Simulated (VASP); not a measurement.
# SmO (Fm-3m) in VASP: reference runs

Reference runs on SmO: the cell as given and a disturbed copy.

All numbers are computed with VASP 6.6.1; they aren't measurements. Logs are shortened: lines on timing, memory, paths and dates and some standing lists are left out, and cuts for length are marked.

### 1 Starting point

It takes space group Fm-3m (No. 225, cubic). Conventional cell: a = 5.032 Å, b = 5.032 Å, c = 5.032 Å, α = 90.00°, β = 90.00°, γ = 90.00°. Sm (site symmetry m-3m) has 6 O at 2.52 Å as nearest neighbours. O (site symmetry m-3m) has 6 Sm at 2.52 Å as nearest neighbours.

### 2 Single point, PBE, collinear spin, ferromagnetic start (atoms moved at random, drawn with an rms of 0.05 Å)

INCAR reads:

```
SYSTEM = SmO
PREC     = Accurate       ! precision mode
ENCUT    = 520            ! plane-wave cutoff, eV
EDIFF    = 1E-7           ! SCF threshold, eV
ISMEAR   = -1             ! smearing method
SIGMA    = 0.05           ! smearing width, eV
LREAL    = .False.        ! projectors in reciprocal space
LASPH    = .True.         ! aspherical terms in the spheres
NELM     = 150            ! most SCF steps
ALGO     = Normal         ! electronic algorithm
ISIF     = 2              ! what is computed and relaxed
LWAVE    = .False.        ! write WAVECAR
LCHARG   = .False.        ! write CHGCAR
ISPIN    = 2              ! spin polarisation
MAGMOM   = 5 0            ! initial moments
LORBIT   = 11             ! projections on sites
LMAXMIX  = 6              ! l up to which the mixer works
GGA      = PE             ! functional
NBANDS   = 22             ! bands
```

KPOINTS reads:

```
regular mesh
0
Gamma
  9 9 9
  0 0 0
```

POSCAR reads:

```
SmO
1.0
    0.0000000000      2.5160000000      2.5160000000
    2.5160000000      0.0000000000      2.5160000000
    2.5160000000      2.5160000000      0.0000000000
Sm O
1 1
Direct
   -0.0095950000      0.0026250000      0.0141550000
    0.5115660000      0.4868100000      0.4895850000
```

Potentials or basis: VASP PAW PBE potentials, release 64 (Sm, O).

Launch:

```console
cat potpaw_PBE.64/Sm/POTCAR potpaw_PBE.64/O/POTCAR > POTCAR
mpirun -np 1 vasp_std > vasp.out
```

OUTCAR:

```text
SYSTEM = SmO
   PREC = Accurate
   ENCUT = 520
   EDIFF = 1E-7
   ISMEAR = -1
   LREAL = .False.
   LASPH = .True.
   NELM = 150
   ISIF = 2
   ISPIN = 2
   LORBIT = 11
   GGA = PE

 ion  position               nearest neighbor table
   1  0.990  0.003  0.014-   2 2.41   2 2.50   2 2.51   2 2.53   2 2.53   2 2.62
   2  0.512  0.487  0.490-   1 2.41   1 2.50   1 2.51   1 2.53   1 2.53   1 2.62

  LATTYP: Found a face centered cubic cell.
 ALAT       =     5.0320000000

  Lattice vectors:

 A1 = (   0.0000000000,   2.5160000000,   2.5160000000)
 A2 = (   2.5160000000,   0.0000000000,   2.5160000000)
 A3 = (   2.5160000000,   2.5160000000,   0.0000000000)

Analysis of symmetry for initial positions (statically):
=====================================================================
 Subroutine PRICEL returns:
 Original cell was already a primitive cell.

 Routine SETGRP: Setting up the symmetry group for a
 face centered cubic supercell.

 Subroutine GETGRP returns: Found  1 space group operations
 (whereof  1 operations were pure point group operations)
 out of a pool of 48 trial point group operations.

The static configuration has the point symmetry C_1 .

Analysis of symmetry for dynamics (positions and initial velocities):
=====================================================================
 Subroutine PRICEL returns:
 Original cell was already a primitive cell.

 Routine SETGRP: Setting up the symmetry group for a
 face centered cubic supercell.

 Subroutine GETGRP returns: Found  1 space group operations
 (whereof  1 operations were pure point group operations)
 out of a pool of 48 trial point group operations.

The dynamic configuration has the point symmetry C_1 .

Analysis of structural, dynamic, and magnetic symmetry:
=====================================================================
 Subroutine PRICEL returns:
 Original cell was already a primitive cell.

 Routine SETGRP: Setting up the symmetry group for a
 face centered cubic supercell.

 Subroutine GETGRP returns: Found  1 space group operations
 (whereof  1 operations were pure point group operations)
 out of a pool of 48 trial point group operations.

The overall configuration has the point symmetry C_1 .

 Subroutine INISYM returns: Found  1 space group operations
[... 114 lines left out ...]
   IALGO  =     38    algorithm
   IMIX   =      4    mixing-type and parameters
     AMIX     =   0.40;   BMIX     =  1.00
     AMIX_MAG =   1.60;   BMIX_MAG =  1.00
  volume/ion in A,a.u.               =      15.93       107.48
  Fermi-wavevector in a.u.,A,eV,Ry     =   1.447088  2.734601 28.491485  2.094065
  Thomas-Fermi vector in A             =   2.565083
   LORBIT       =     11    0 simple, 1 ext, 2 COOP (PROOUT), +10 PAW based schemes
   GGA     = PE    functional components
   LHFCALC =     F    Hartree Fock is set to
   AEXX    =    0.0000 exact exchange contribution
   IVDW    =     0    specifies the selected vdW correction
   LEPSILON=     F    determine dielectric tensor
   LRPA    =     F    only Hartree local field effects (RPA)
 spin polarized calculation
  energy-cutoff  :      520.00
  volume of cell :       31.85
 maximum number of plane-waves:       881
   NGX = 13   NGY = 13   NGZ = 13

 number of electron      22.0000002 magnetization       5.8792522

 Free energy of the ion-electron system (eV)
  ---------------------------------------------------
  ext. energy  EPLUGINS =         0.00000000
  ---------------------------------------------------
  free energy    TOTEN  =       -19.99306632 eV

  energy without entropy =      -19.92482576  energy(sigma->0) =      -19.95894604

 E-fermi :   5.3524     XC(G=0): -11.2899

 val. band max:        5.3516637200   @ k =   0.0000   0.2222   0.4444
 cond. band min:       5.3526823873   @ k =   0.2222  -0.2222  -0.2222
 fundamental gap:      0.0010186672
 Fermi energy:         5.3524233953

 spin component 1

 k-point     1 :       0.0000    0.0000    0.0000
  band No.  band energies     occupation
      1     -34.7871      1.00000
      2     -14.0277      1.00000
      3     -13.8836      1.00000
      4     -13.8833      1.00000
      5     -13.5501      1.00000
      6       1.1663      1.00000
[... 589 lines left out ...]
     21      11.1091      0.00000
     22      17.0185      0.00000

 [... further k-points ...]

 spin component 2

 k-point     1 :       0.0000    0.0000    0.0000
  band No.  band energies     occupation
      1     -32.2301      1.00000
      2     -13.7877      1.00000
      3     -11.9202      1.00000
      4     -11.9196      1.00000
      5     -11.8998      1.00000
      6       1.2331      1.00000
[... 589 lines left out ...]
     21      12.0815      0.00000
     22      18.6413      0.00000

 [... further k-points ...]

------------------------ aborting loop because EDIFF is reached ----------------------------------------

  FORCE on cell =-STRESS in cart. coord.  units (eV):
  Direction    XX          YY          ZZ          XY          YZ          ZX
  --------------------------------------------------------------------------------------
  -------------------------------------------------------------------------------------
  Total        0.2856225      0.0705053      0.0728538     -0.0007313     -0.0040501      0.0009324
  in kB       14.3661736      3.5462613      3.6643836     -0.0367831     -0.2037128      0.0468959
  external PRESSURE =       7.1922728 kB  Pullay stress =       0.0000000 kB

 VOLUME and BASIS-vectors are now :
 -----------------------------------------------------------------------------
  energy-cutoff  :      520.00
  volume of cell :       31.85
      direct lattice vectors                 reciprocal lattice vectors
     0.000000000  2.516000000  2.516000000    -0.198728140  0.198728140  0.198728140
     2.516000000  0.000000000  2.516000000     0.198728140 -0.198728140  0.198728140
     2.516000000  2.516000000  0.000000000     0.198728140  0.198728140 -0.198728140

 POSITION                                       TOTAL-FORCE (eV/Angst)
 -----------------------------------------------------------------------------------
      0.04222      2.52747      2.49846        -0.397966     -0.032585      0.051148
      2.45661      2.51890      2.51191         0.397966      0.032585     -0.051148
 -----------------------------------------------------------------------------------
    total drift:                                0.000156     -0.000045      0.000148

  FREE ENERGIE OF THE ION-ELECTRON SYSTEM (eV)
  ---------------------------------------------------
  free  energy   TOTEN  =       -19.9930663215 eV

  energy  without entropy=      -19.9248257595  energy(sigma->0) =      -19.95894604

 total charge

# of ion       s       p       d       f       tot
--------------------------------------------------
    1        2.026   5.691   0.474   5.525  13.715
    2        1.558   3.414   0.000   0.000   4.973
--------------------------------------------------
tot          3.584   9.105   0.474   5.525  18.688

 magnetization (x)

# of ion       s       p       d       f       tot
--------------------------------------------------
    1       -0.018  -0.088   0.152   5.454   5.501
    2       -0.005  -0.097   0.000   0.000  -0.102
--------------------------------------------------
tot         -0.023  -0.186   0.152   5.454   5.398
```

stdout:

```text
POSCAR found type information on POSCAR SmO
 POSCAR found :  2 types and       2 ions
 scaLAPACK will be used
 LDA part: xc-table for (Slater+PW92), standard interpolation
 POSCAR, INCAR and KPOINTS ok, starting setup
 FFT: planning ... GRIDC
 FFT: planning ... GRID_SOFT
 FFT: planning ... GRID
 WAVECAR not read
 entering main loop
```

Run time: 8.4 min. Hardware: 1 thread of Intel Xeon 6975P-C (Granite Rapids), shared host; peak memory 0.53 GiB.

What came out:

```
Free energy                                           : -19.9931 eV
Pressure                                              : 0.7 GPa
Largest force                                         : 0.403 eV/Å
Band gap on the k mesh                                : none (metal or under the smearing width)
Net moment                                            : 5.88 μB per cell
Site moments                                          : Sm +5.50; O -0.10 μB
Valence electrons inside the program's atomic spheres : Sm 13.71; O 4.97
```

Forces in eV/Å, atoms in the order of the input:
```
Sm  -0.398 -0.033  0.051
O    0.398  0.033 -0.051
```

Caveat: the magnetic or orbital state may not be the lowest; spin-orbit coupling is left out, which moves the levels of the heavy elements; without U or exact exchange the f levels are misplaced, which can shift volumes. The state reached can hang on the start; a lower one may exist.

### 3 Single point, PBE, collinear spin, ferromagnetic start

Edit INCAR of step 2 so:

```diff
@@ -8,3 +8,3 @@
 LASPH    = .True.         ! aspherical terms in the spheres
-NELM     = 150            ! most SCF steps
+NELM     = 100            ! most SCF steps
 ALGO     = Normal         ! electronic algorithm
@@ -12,3 +12,3 @@
 LWAVE    = .False.        ! write WAVECAR
-LCHARG   = .False.        ! write CHGCAR
+LCHARG   = .True.         ! write CHGCAR
 ISPIN    = 2              ! spin polarisation
@@ -18,2 +18,4 @@
 GGA      = PE             ! functional
+LELF     = .True.         ! ELF
+LVHAR    = .True.       
 NBANDS   = 22             ! bands
```

KPOINTS is that of step 2.

POSCAR reads:

```
SmO
1.0
    0.0000000000      2.5160000000      2.5160000000
    2.5160000000      0.0000000000      2.5160000000
    2.5160000000      2.5160000000      0.0000000000
Sm O
1 1
Direct
    0.0000000000      0.0000000000      0.0000000000
    0.5000000000      0.5000000000      0.5000000000
```

Potentials or basis: VASP PAW PBE potentials, release 64 (Sm, O).

Launch:

```console
cat potpaw_PBE.64/Sm/POTCAR potpaw_PBE.64/O/POTCAR > POTCAR
mpirun -np 1 vasp_std > vasp.out
```

OUTCAR:

```text
SYSTEM = SmO
   PREC = Accurate
   ENCUT = 520
   EDIFF = 1E-7
   ISMEAR = -1
   LREAL = .False.
   LASPH = .True.
   NELM = 100
   ISIF = 2
   ISPIN = 2
   LORBIT = 11
   GGA = PE

 ion  position               nearest neighbor table
   1  0.000  0.000  0.000-   2 2.52   2 2.52   2 2.52   2 2.52   2 2.52   2 2.52
   2  0.500  0.500  0.500-   1 2.52   1 2.52   1 2.52   1 2.52   1 2.52   1 2.52

  LATTYP: Found a face centered cubic cell.
 ALAT       =     5.0320000000

  Lattice vectors:

 A1 = (   0.0000000000,   2.5160000000,   2.5160000000)
 A2 = (   2.5160000000,   0.0000000000,   2.5160000000)
 A3 = (   2.5160000000,   2.5160000000,   0.0000000000)

Analysis of symmetry for initial positions (statically):
=====================================================================
 Subroutine PRICEL returns:
 Original cell was already a primitive cell.
[... 801 lines left out ...]
      3     -11.9356      1.00000
      4     -11.9356      1.00000
      5     -11.9356      1.00000
      6       1.2692      1.00000
[... 589 lines left out ...]
     21      13.6518      0.00000
     22      17.5181      0.00000

 [... further k-points ...]

------------------------ aborting loop because EDIFF is reached ----------------------------------------

  FORCE on cell =-STRESS in cart. coord.  units (eV):
  Direction    XX          YY          ZZ          XY          YZ          ZX
  --------------------------------------------------------------------------------------
  -------------------------------------------------------------------------------------
  Total        0.0241430      0.0241430      0.0241430     -0.0000000      0.0000000     -0.0000000
  in kB        1.2143401      1.2143401      1.2143401     -0.0000000      0.0000000     -0.0000000
  external PRESSURE =       1.2143401 kB  Pullay stress =       0.0000000 kB

 VOLUME and BASIS-vectors are now :
 -----------------------------------------------------------------------------
  energy-cutoff  :      520.00
  volume of cell :       31.85
      direct lattice vectors                 reciprocal lattice vectors
     0.000000000  2.516000000  2.516000000    -0.198728140  0.198728140  0.198728140
     2.516000000  0.000000000  2.516000000     0.198728140 -0.198728140  0.198728140
     2.516000000  2.516000000  0.000000000     0.198728140  0.198728140 -0.198728140

 POSITION                                       TOTAL-FORCE (eV/Angst)
 -----------------------------------------------------------------------------------
      0.00000      0.00000      0.00000         0.000000     -0.000000     -0.000000
      2.51600      2.51600      2.51600        -0.000000      0.000000      0.000000
 -----------------------------------------------------------------------------------
    total drift:                                0.000000      0.000000      0.000000

  FREE ENERGIE OF THE ION-ELECTRON SYSTEM (eV)
  ---------------------------------------------------
  free  energy   TOTEN  =       -20.0137650833 eV

  energy  without entropy=      -19.9461358091  energy(sigma->0) =      -19.97995045

 total charge

# of ion       s       p       d       f       tot
--------------------------------------------------
    1        2.025   5.691   0.472   5.522  13.709
    2        1.558   3.413   0.000   0.000   4.970
--------------------------------------------------
tot          3.583   9.103   0.472   5.522  18.679

 magnetization (x)

# of ion       s       p       d       f       tot
--------------------------------------------------
    1       -0.018  -0.089   0.148   5.452   5.493
    2       -0.005  -0.098   0.000   0.000  -0.103
--------------------------------------------------
tot         -0.023  -0.186   0.148   5.452   5.391
```

OSZICAR:

```text
N       E                     dE             d eps       ncg     rms          rms(c)
DAV:   1     0.137445983049E+03    0.13745E+03   -0.82650E+03  4314   0.451E+03
DAV:   2    -0.228631724478E+01   -0.13973E+03   -0.12067E+03  4222   0.381E+02
DAV:   3    -0.181024399887E+02   -0.15816E+02   -0.15303E+02  4558   0.111E+02
[... 21 lines left out ...]
DAV:  25    -0.200137624034E+02   -0.11737E-04   -0.58834E-05  5508   0.109E-01    0.176E-01
DAV:  26    -0.200137640833E+02   -0.16800E-05   -0.35251E-06  4978   0.311E-02    0.100E-01
DAV:  27    -0.200137626137E+02    0.14697E-05   -0.51542E-06  4246   0.466E-02    0.994E-02
DAV:  28    -0.200137651679E+02   -0.25543E-05   -0.19013E-06  4910   0.189E-02    0.103E-02
DAV:  29    -0.200137650833E+02    0.84654E-07   -0.35259E-08  2066   0.220E-03
   1 F= -.20013765E+02 E0= -.19979950E+02  d E =-.676293E-01  mag=     5.8634
```

Run time: 4 min. Hardware: 1 thread of AMD EPYC 7R43 (Zen 3), shared host; peak memory 0.17 GiB.

What came out:

```
Free energy                                           : -20.0138 eV
Pressure                                              : 0.1 GPa
Band gap on the k mesh                                : none (metal or under the smearing width)
Net moment                                            : 5.86 μB per cell
Site moments                                          : Sm +5.49; O -0.10 μB
Valence electrons inside the program's atomic spheres : Sm 13.71; O 4.97
```

Levels at points of the mesh, in eV from the Fermi level:
Spin up:
```
           k point  band 11  band 12  band 13  band 14  band 15  band 16  band 17  band 18
(0.00, 0.00, 0.00)    -0.28    -0.28     0.05     0.30     0.30     0.30     1.46     1.46
```
Spin down:
```csv
k point,band 4,band 5,band 6,band 7,band 8,band 9,band 10,band 11,band 12,band 13
"(0.00, 0.00, 0.00)",-17.27,-17.27,-4.06,-4.06,-4.06,1.15,2.50,2.50,2.50,2.78
```

Caveat: the magnetic or orbital state may not be the lowest; spin-orbit coupling is left out, which moves the levels of the heavy elements; without U or exact exchange the f levels are misplaced, which can shift volumes.
